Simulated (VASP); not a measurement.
# KZn13 (KZn13 (Fm-3c)) (Fm-3c) in VASP: single point with LDA

Aim: the single point of KZn13 (KZn13 (Fm-3c)) with LDA.

Everything below comes from runs of VASP 6.6.1. Logs are shortened: lines on timing, memory, paths and dates and some standing lists are left out, and cuts for length are marked.

## (1) The cell of the first run

It takes space group Fm-3c (No. 226, cubic). Conventional cell: a = 11.899 Å, b = 11.899 Å, c = 11.899 Å, α = 90.00°, β = 90.00°, γ = 90.00°. K (site symmetry 432) has 24 Zn at 3.46 Å within 4.5 Å. Zn (site symmetry m) has 10 Zn at 2.49 to 2.84 Å within 3.3 Å. Zn (site symmetry m-3) has 12 Zn at 2.57 Å within 3.4 Å.

## (2) Single point, LDA

Contents of INCAR:

```
  PREC = Accurate
  ENCUT = 520
  EDIFF = 1E-6
  ISMEAR = -1
  SIGMA = 0.05
  LREAL = Auto
  LASPH = True
  NELM = 100
  ALGO = Normal
  ISIF = 2
  LWAVE = False
  LCHARG = False
  GGA = CA
  NBANDS = 185
  KPAR = 4
```

Contents of KPOINTS:

```
regular mesh
0
Gamma
  6 6 6
```

Contents of POSCAR:

```
KZn13
1.0
    0.0000000000      5.9492660532      5.9492660532
    5.9492660532      0.0000000000      5.9492660532
    5.9492660532      5.9492660532      0.0000000000
K Zn
2 26
Direct
    0.2500000000      0.2500000000      0.2500000000
    0.7500000000      0.7500000000      0.7500000000
    0.2995148070      0.9392055190      0.0607944810
    0.7995148070      0.2004851930      0.5607944810
    0.5607944810      0.4392055190      0.7995148070
    0.7995148070      0.4392055190      0.2004851930
    0.4392055190      0.7995148070      0.5607944810
    0.4392055190      0.2004851930      0.7995148070
    0.5607944810      0.7995148070      0.2004851930
    0.0607944810      0.9392055190      0.7004851930
    0.7004851930      0.9392055190      0.2995148070
    0.9392055190      0.7004851930      0.0607944810
    0.7004851930      0.2995148070      0.0607944810
    0.9392055190      0.0607944810      0.2995148070
    0.0607944810      0.2995148070      0.9392055190
    0.2995148070      0.7004851930      0.9392055190
    0.2995148070      0.0607944810      0.7004851930
    0.5607944810      0.2004851930      0.4392055190
    0.2004851930      0.7995148070      0.4392055190
    0.2004851930      0.4392055190      0.5607944810
    0.7995148070      0.5607944810      0.4392055190
    0.4392055190      0.5607944810      0.2004851930
    0.2004851930      0.5607944810      0.7995148070
    0.0607944810      0.7004851930      0.2995148070
    0.9392055190      0.2995148070      0.7004851930
    0.7004851930      0.0607944810      0.9392055190
    0.5000000000      0.5000000000      0.5000000000
    0.0000000000      0.0000000000      0.0000000000
```

Potentials or basis: VASP PAW LDA potentials, release 64 (K_sv, Zn).

Command:

```bash
$ cat potpaw_LDA.64/K_sv/POTCAR potpaw_LDA.64/Zn/POTCAR > POTCAR
$ mpirun -np 4 vasp_std > vasp.out
```

OUTCAR:

```text
PREC = Accurate
   ENCUT = 520
   EDIFF = 1E-6
   ISMEAR = -1
   LREAL = Auto
   LASPH = True
   NELM = 100
   ISIF = 2
   GGA = CA

 ion  position               nearest neighbor table
   1  0.250  0.250  0.250-
   2  0.750  0.750  0.750-
   3  0.300  0.939  0.061-   8 2.49   9 2.49  28 2.57  22 2.61  19 2.61  17 2.67  14 2.67  15 2.67
                            16 2.67  24 2.84
   4  0.800  0.200  0.561-  10 2.49  14 2.49  27 2.57  26 2.61  25 2.61  21 2.67   6 2.67   8 2.67
                            18 2.67   5 2.84
   5  0.561  0.439  0.800-  13 2.49  16 2.49  27 2.57  26 2.61  25 2.61  23 2.67   7 2.67   8 2.67
                            21 2.67   4 2.84
   6  0.800  0.439  0.200-  12 2.49  15 2.49  27 2.57  14 2.61  13 2.61   9 2.67  21 2.67  22 2.67
                             4 2.67  18 2.84
   7  0.439  0.800  0.561-  11 2.49  17 2.49  27 2.57  10 2.61  16 2.61   9 2.67  19 2.67  21 2.67
                             5 2.67  23 2.84
   8  0.439  0.200  0.800-   3 2.49  26 2.49  27 2.57  15 2.61  17 2.61  18 2.67  23 2.67   4 2.67
                             5 2.67  20 2.84
   9  0.561  0.800  0.200-   3 2.49  26 2.49  27 2.57  12 2.61  11 2.61  19 2.67  22 2.67   6 2.67
                             7 2.67  21 2.84
  10  0.061  0.939  0.700-   4 2.49  19 2.49  28 2.57  23 2.61   7 2.61  17 2.67  25 2.67  26 2.67
                            12 2.67  16 2.84
  11  0.700  0.939  0.300-   7 2.49  18 2.49  28 2.57  21 2.61   9 2.61  14 2.67  24 2.67  26 2.67
[... 17 lines left out ...]
  20  0.200  0.439  0.561-  24 2.49  25 2.49  27 2.57  17 2.61  15 2.61  23 2.67  18 2.67  19 2.67
                            22 2.67   8 2.84
  21  0.800  0.561  0.439-  24 2.49  25 2.49  27 2.57  12 2.61  11 2.61   5 2.67   6 2.67   7 2.67
                             4 2.67   9 2.84
  22  0.439  0.561  0.200-  13 2.49  16 2.49  27 2.57  24 2.61   3 2.61  18 2.67  20 2.67   6 2.67
                             9 2.67  19 2.84
  23  0.200  0.561  0.800-  12 2.49  15 2.49  27 2.57  10 2.61  16 2.61   8 2.67  19 2.67  20 2.67
                             5 2.67   7 2.84
  24  0.061  0.700  0.300-  20 2.49  21 2.49  28 2.57  22 2.61  19 2.61  12 2.67  14 2.67  16 2.67
                            11 2.67   3 2.84
  25  0.939  0.300  0.700-  20 2.49  21 2.49  28 2.57   5 2.61   4 2.61  17 2.67  10 2.67  13 2.67
                            15 2.67  26 2.84
  26  0.700  0.061  0.939-   8 2.49   9 2.49  28 2.57   5 2.61   4 2.61  11 2.67  12 2.67  13 2.67
                            10 2.67  25 2.84
  27  0.500  0.500  0.500-   4 2.57   5 2.57   6 2.57   7 2.57   8 2.57   9 2.57  18 2.57  19 2.57
                            20 2.57  21 2.57  22 2.57  23 2.57
  28  0.000  0.000  0.000-   3 2.57  10 2.57  11 2.57  12 2.57  13 2.57  14 2.57  15 2.57  16 2.57
                            17 2.57  24 2.57  25 2.57  26 2.57

  LATTYP: Found a face centered cubic cell.
 ALAT       =    11.8985321064

  Lattice vectors:

 A1 = (   0.0000000000,   5.9492660532,   5.9492660532)
 A2 = (   5.9492660532,   0.0000000000,   5.9492660532)
 A3 = (   5.9492660532,   5.9492660532,   0.0000000000)

Analysis of symmetry for initial positions (statically):
=====================================================================
 Subroutine PRICEL returns:
 Original cell was already a primitive cell.

 Routine SETGRP: Setting up the symmetry group for a
 face centered cubic supercell.

 Subroutine GETGRP returns: Found 48 space group operations
 (whereof 24 operations were pure point group operations)
 out of a pool of 48 trial point group operations.

The static configuration has the point symmetry T_h .
 The point group associated with its full space group is O_h .

Analysis of symmetry for dynamics (positions and initial velocities):
=====================================================================
 Subroutine PRICEL returns:
 Original cell was already a primitive cell.

 Routine SETGRP: Setting up the symmetry group for a
 face centered cubic supercell.

 Subroutine GETGRP returns: Found 48 space group operations
 (whereof 24 operations were pure point group operations)
 out of a pool of 48 trial point group operations.

The dynamic configuration has the point symmetry T_h .
 The point group associated with its full space group is O_h .

 Subroutine INISYM returns: Found 48 space group operations
 (whereof 24 operations are pure point group operations),
 and found     1 'primitive' translations

----------------------------------------------------------------------------------------

[... 74 lines left out ...]

 KPOINTS: regular mesh

Automatic generation of k-mesh.
 Grid dimensions read from file:
 generate k-points for:    6    6    6

 Generating k-lattice:

  Cartesian coordinates                     Fractional coordinates (reciprocal lattice)
    -0.014007330  0.014007330  0.014007330     0.166666667  0.000000000  0.000000000
     0.014007330 -0.014007330  0.014007330     0.000000000  0.166666667  0.000000000
     0.014007330  0.014007330 -0.014007330     0.000000000  0.000000000  0.166666667

  Length of vectors
     0.024261407  0.024261407  0.024261407

  Shift w.r.t. Gamma in fractional coordinates (k-lattice)
     0.000000000  0.000000000  0.000000000

 Subroutine IBZKPT returns following result:
 ===========================================

 Found     16 irreducible k-points:

 Following reciprocal coordinates:
            Coordinates               Weight
  0.000000  0.000000  0.000000      1.000000
  0.166667  0.000000  0.000000      8.000000
  0.333333  0.000000  0.000000      8.000000
  0.500000  0.000000  0.000000      4.000000
  0.166667  0.166667  0.000000      6.000000
  0.333333  0.166667  0.000000     24.000000
[... 8 lines left out ...]
 -0.333333  0.333333  0.166667     24.000000
 -0.333333  0.500000  0.166667     12.000000
   k-points           NKPTS =     16   k-points in BZ     NKDIM =     16   number of bands    NBANDS=    185
   number of dos      NEDOS =    301   number of ions     NIONS =     28
   total plane-waves  NPLWV = 262144
   dimension x,y,z NGX =    64 NGY =   64 NGZ =   64
   dimension x,y,z NGXF=   128 NGYF=  128 NGZF=  128
   ions per type =               2  26
   NGX,Y,Z   is equivalent  to a cutoff of  12.65, 12.65, 12.65 a.u.
   NGXF,Y,Z  is equivalent  to a cutoff of  25.29, 25.29, 25.29 a.u.
 SYSTEM =  unknown system
   PREC   = accura    normal or accurate (medium, high low for compatibility)
   ISTART =      0    job   : 0-new  1-cont  2-samecut
   ICHARG =      2    charge: 1-file 2-atom 10-const
   ISPIN  =      1    spin polarized calculation?
   LNONCOLLINEAR =      F non collinear calculations
   LSORBIT =      F    spin-orbit coupling
   LASPH  =      T    aspherical Exc in radial PAW
   ENCUT  =  520.0 eV  38.22 Ry    6.18 a.u.  15.64 15.64 15.64*2*pi/ulx,y,z
   NELM   =    100;   NELMIN=  2; NELMDL= -5     # of ELM steps
   EDIFF  = 0.1E-05   stopping-criterion for ELM
   LREAL  =      T    real-space projection
   EDIFFG = 0.1E-04   stopping-criterion for IOM
   NSW    =      0    number of steps for IOM
   IBRION =     -1    ionic relax: 0-MD 1-quasi-New 2-CG
   NFREE  =      0    steps in history (QN), initial steepest desc. (CG)
   ISIF   =      2    stress and relaxation
   ISYM   =      2    0-nonsym 1-usesym 2-fastsym
   POTIM  = 0.5000    time-step for ionic-motion
   TEBEG  =    0.0;   TEEND  =   0.0 temperature during run
   PSTRESS=    0.0 pullay stress
   NELECT =     330.0000    total number of electrons
   NUPDOWN=      -1.0000    fix difference up-down
   EMIN   =  10.00;   EMAX   =-10.00  energy-range for DOS
   EFERMI =   0.00;   METHOD = LEGACY
   ISMEAR =    -1;   SIGMA  =   0.05  broadening in eV -4-tet -1-fermi 0-gaus
   EFERMI_NEDOS =   21; number of points for ismear=-14 and -15
   IALGO  =     38    algorithm
   IMIX   =      4    mixing-type and parameters
     AMIX     =   0.40;   BMIX     =  1.00
     AMIX_MAG =   1.60;   BMIX_MAG =  1.00
  volume/ion in A,a.u.               =      15.04       101.50
  Fermi-wavevector in a.u.,A,eV,Ry     =   1.509290  2.852145 30.993486  2.277957
  Thomas-Fermi vector in A             =   2.619632
   LORBIT       =      0    0 simple, 1 ext, 2 COOP (PROOUT), +10 PAW based schemes
   GGA     = CA    functional components
   LHFCALC =     F    Hartree Fock is set to
   AEXX    =    0.0000 exact exchange contribution
   IVDW    =     0    specifies the selected vdW correction
   LEPSILON=     F    determine dielectric tensor
   LRPA    =     F    only Hartree local field effects (RPA)
 non-spin polarized calculation
  energy-cutoff  :      520.00
  volume of cell :      421.13
 maximum number of plane-waves:     11393
 NGX is ok and might be reduce to    64
   NGX = 31   NGY = 31   NGZ = 31

 number of electron     330.0000036 magnetization

 Free energy of the ion-electron system (eV)
  ---------------------------------------------------
  ext. energy  EPLUGINS =         0.00000000
  ---------------------------------------------------
  free energy    TOTEN  =       -53.63272186 eV

  energy without entropy =      -53.60347988  energy(sigma->0) =      -53.61810087

 E-fermi :   2.9166     XC(G=0): -11.8308

 val. band max:        2.9145591197   @ k =  -0.3333   0.5000   0.1667
 cond. band min:       2.9541617140   @ k =   0.3333   0.1667   0.0000
 fundamental gap:      0.0396025943
 Fermi energy:         2.9165594380

 k-point     1 :       0.0000    0.0000    0.0000
  band No.  band energies     occupation
      1     -26.7620      2.00000
      2     -26.7616      2.00000
      3     -10.6336      2.00000
      4     -10.6336      2.00000
      5     -10.6336      2.00000
      6     -10.6202      2.00000
[... 2869 lines left out ...]
    176       5.9079      0.00000
    177       6.0776      0.00000
 [bands above 177 left out]

------------------------ aborting loop because EDIFF is reached ----------------------------------------

  FORCE on cell =-STRESS in cart. coord.  units (eV):
  Direction    XX          YY          ZZ          XY          YZ          ZX
  --------------------------------------------------------------------------------------
  -------------------------------------------------------------------------------------
  Total        1.9449948      1.9449948      1.9449948     -0.0000000     -0.0000000      0.0000000
  in kB        7.3996106      7.3996106      7.3996106     -0.0000000     -0.0000000      0.0000000
  external PRESSURE =       7.3996106 kB  Pullay stress =       0.0000000 kB

 VOLUME and BASIS-vectors are now :
 -----------------------------------------------------------------------------
  energy-cutoff  :      520.00
  volume of cell :      421.13
      direct lattice vectors                 reciprocal lattice vectors
     0.000000000  5.949266053  5.949266053    -0.084043980  0.084043980  0.084043980
     5.949266053  0.000000000  5.949266053     0.084043980 -0.084043980  0.084043980
     5.949266053  5.949266053  0.000000000     0.084043980  0.084043980 -0.084043980

 POSITION                                       TOTAL-FORCE (eV/Angst)
 -----------------------------------------------------------------------------------
      2.97463      2.97463      2.97463        -0.000000     -0.000000      0.000000
      8.92390      8.92390      8.92390        -0.000000     -0.000000      0.000000
      5.94927      2.14358      7.36948        -0.000000      0.000016     -0.000735
      4.52906      8.09284      5.94927         0.000735      0.000016      0.000000
      7.36948      8.09284      5.94927        -0.000735      0.000016      0.000000
      3.80569      5.94927      7.36948        -0.000016     -0.000000     -0.000735
[... 20 lines left out ...]
      5.94927      5.94927      5.94927        -0.000000     -0.000000      0.000000
      0.00000      0.00000      0.00000        -0.000000     -0.000000      0.000000
 -----------------------------------------------------------------------------------
    total drift:                               -0.000000     -0.000000      0.000000

  FREE ENERGIE OF THE ION-ELECTRON SYSTEM (eV)
  ---------------------------------------------------
  free  energy   TOTEN  =       -53.6327218557 eV

  energy  without entropy=      -53.6034798752  energy(sigma->0) =      -53.61810087
```

Run time: 18 min. Hardware: 4 MPI ranks of Intel Xeon Platinum 8375C at 2.90GHz (Ice Lake), shared host; peak memory 0.94 GiB.

Results:

```
Free energy            : -53.6327 eV
Pressure               : 0.7 GPa
Band gap on the k mesh : zero (band 165 reaches 3.90 eV, above the bottom of band 166 at 2.44 eV)
```
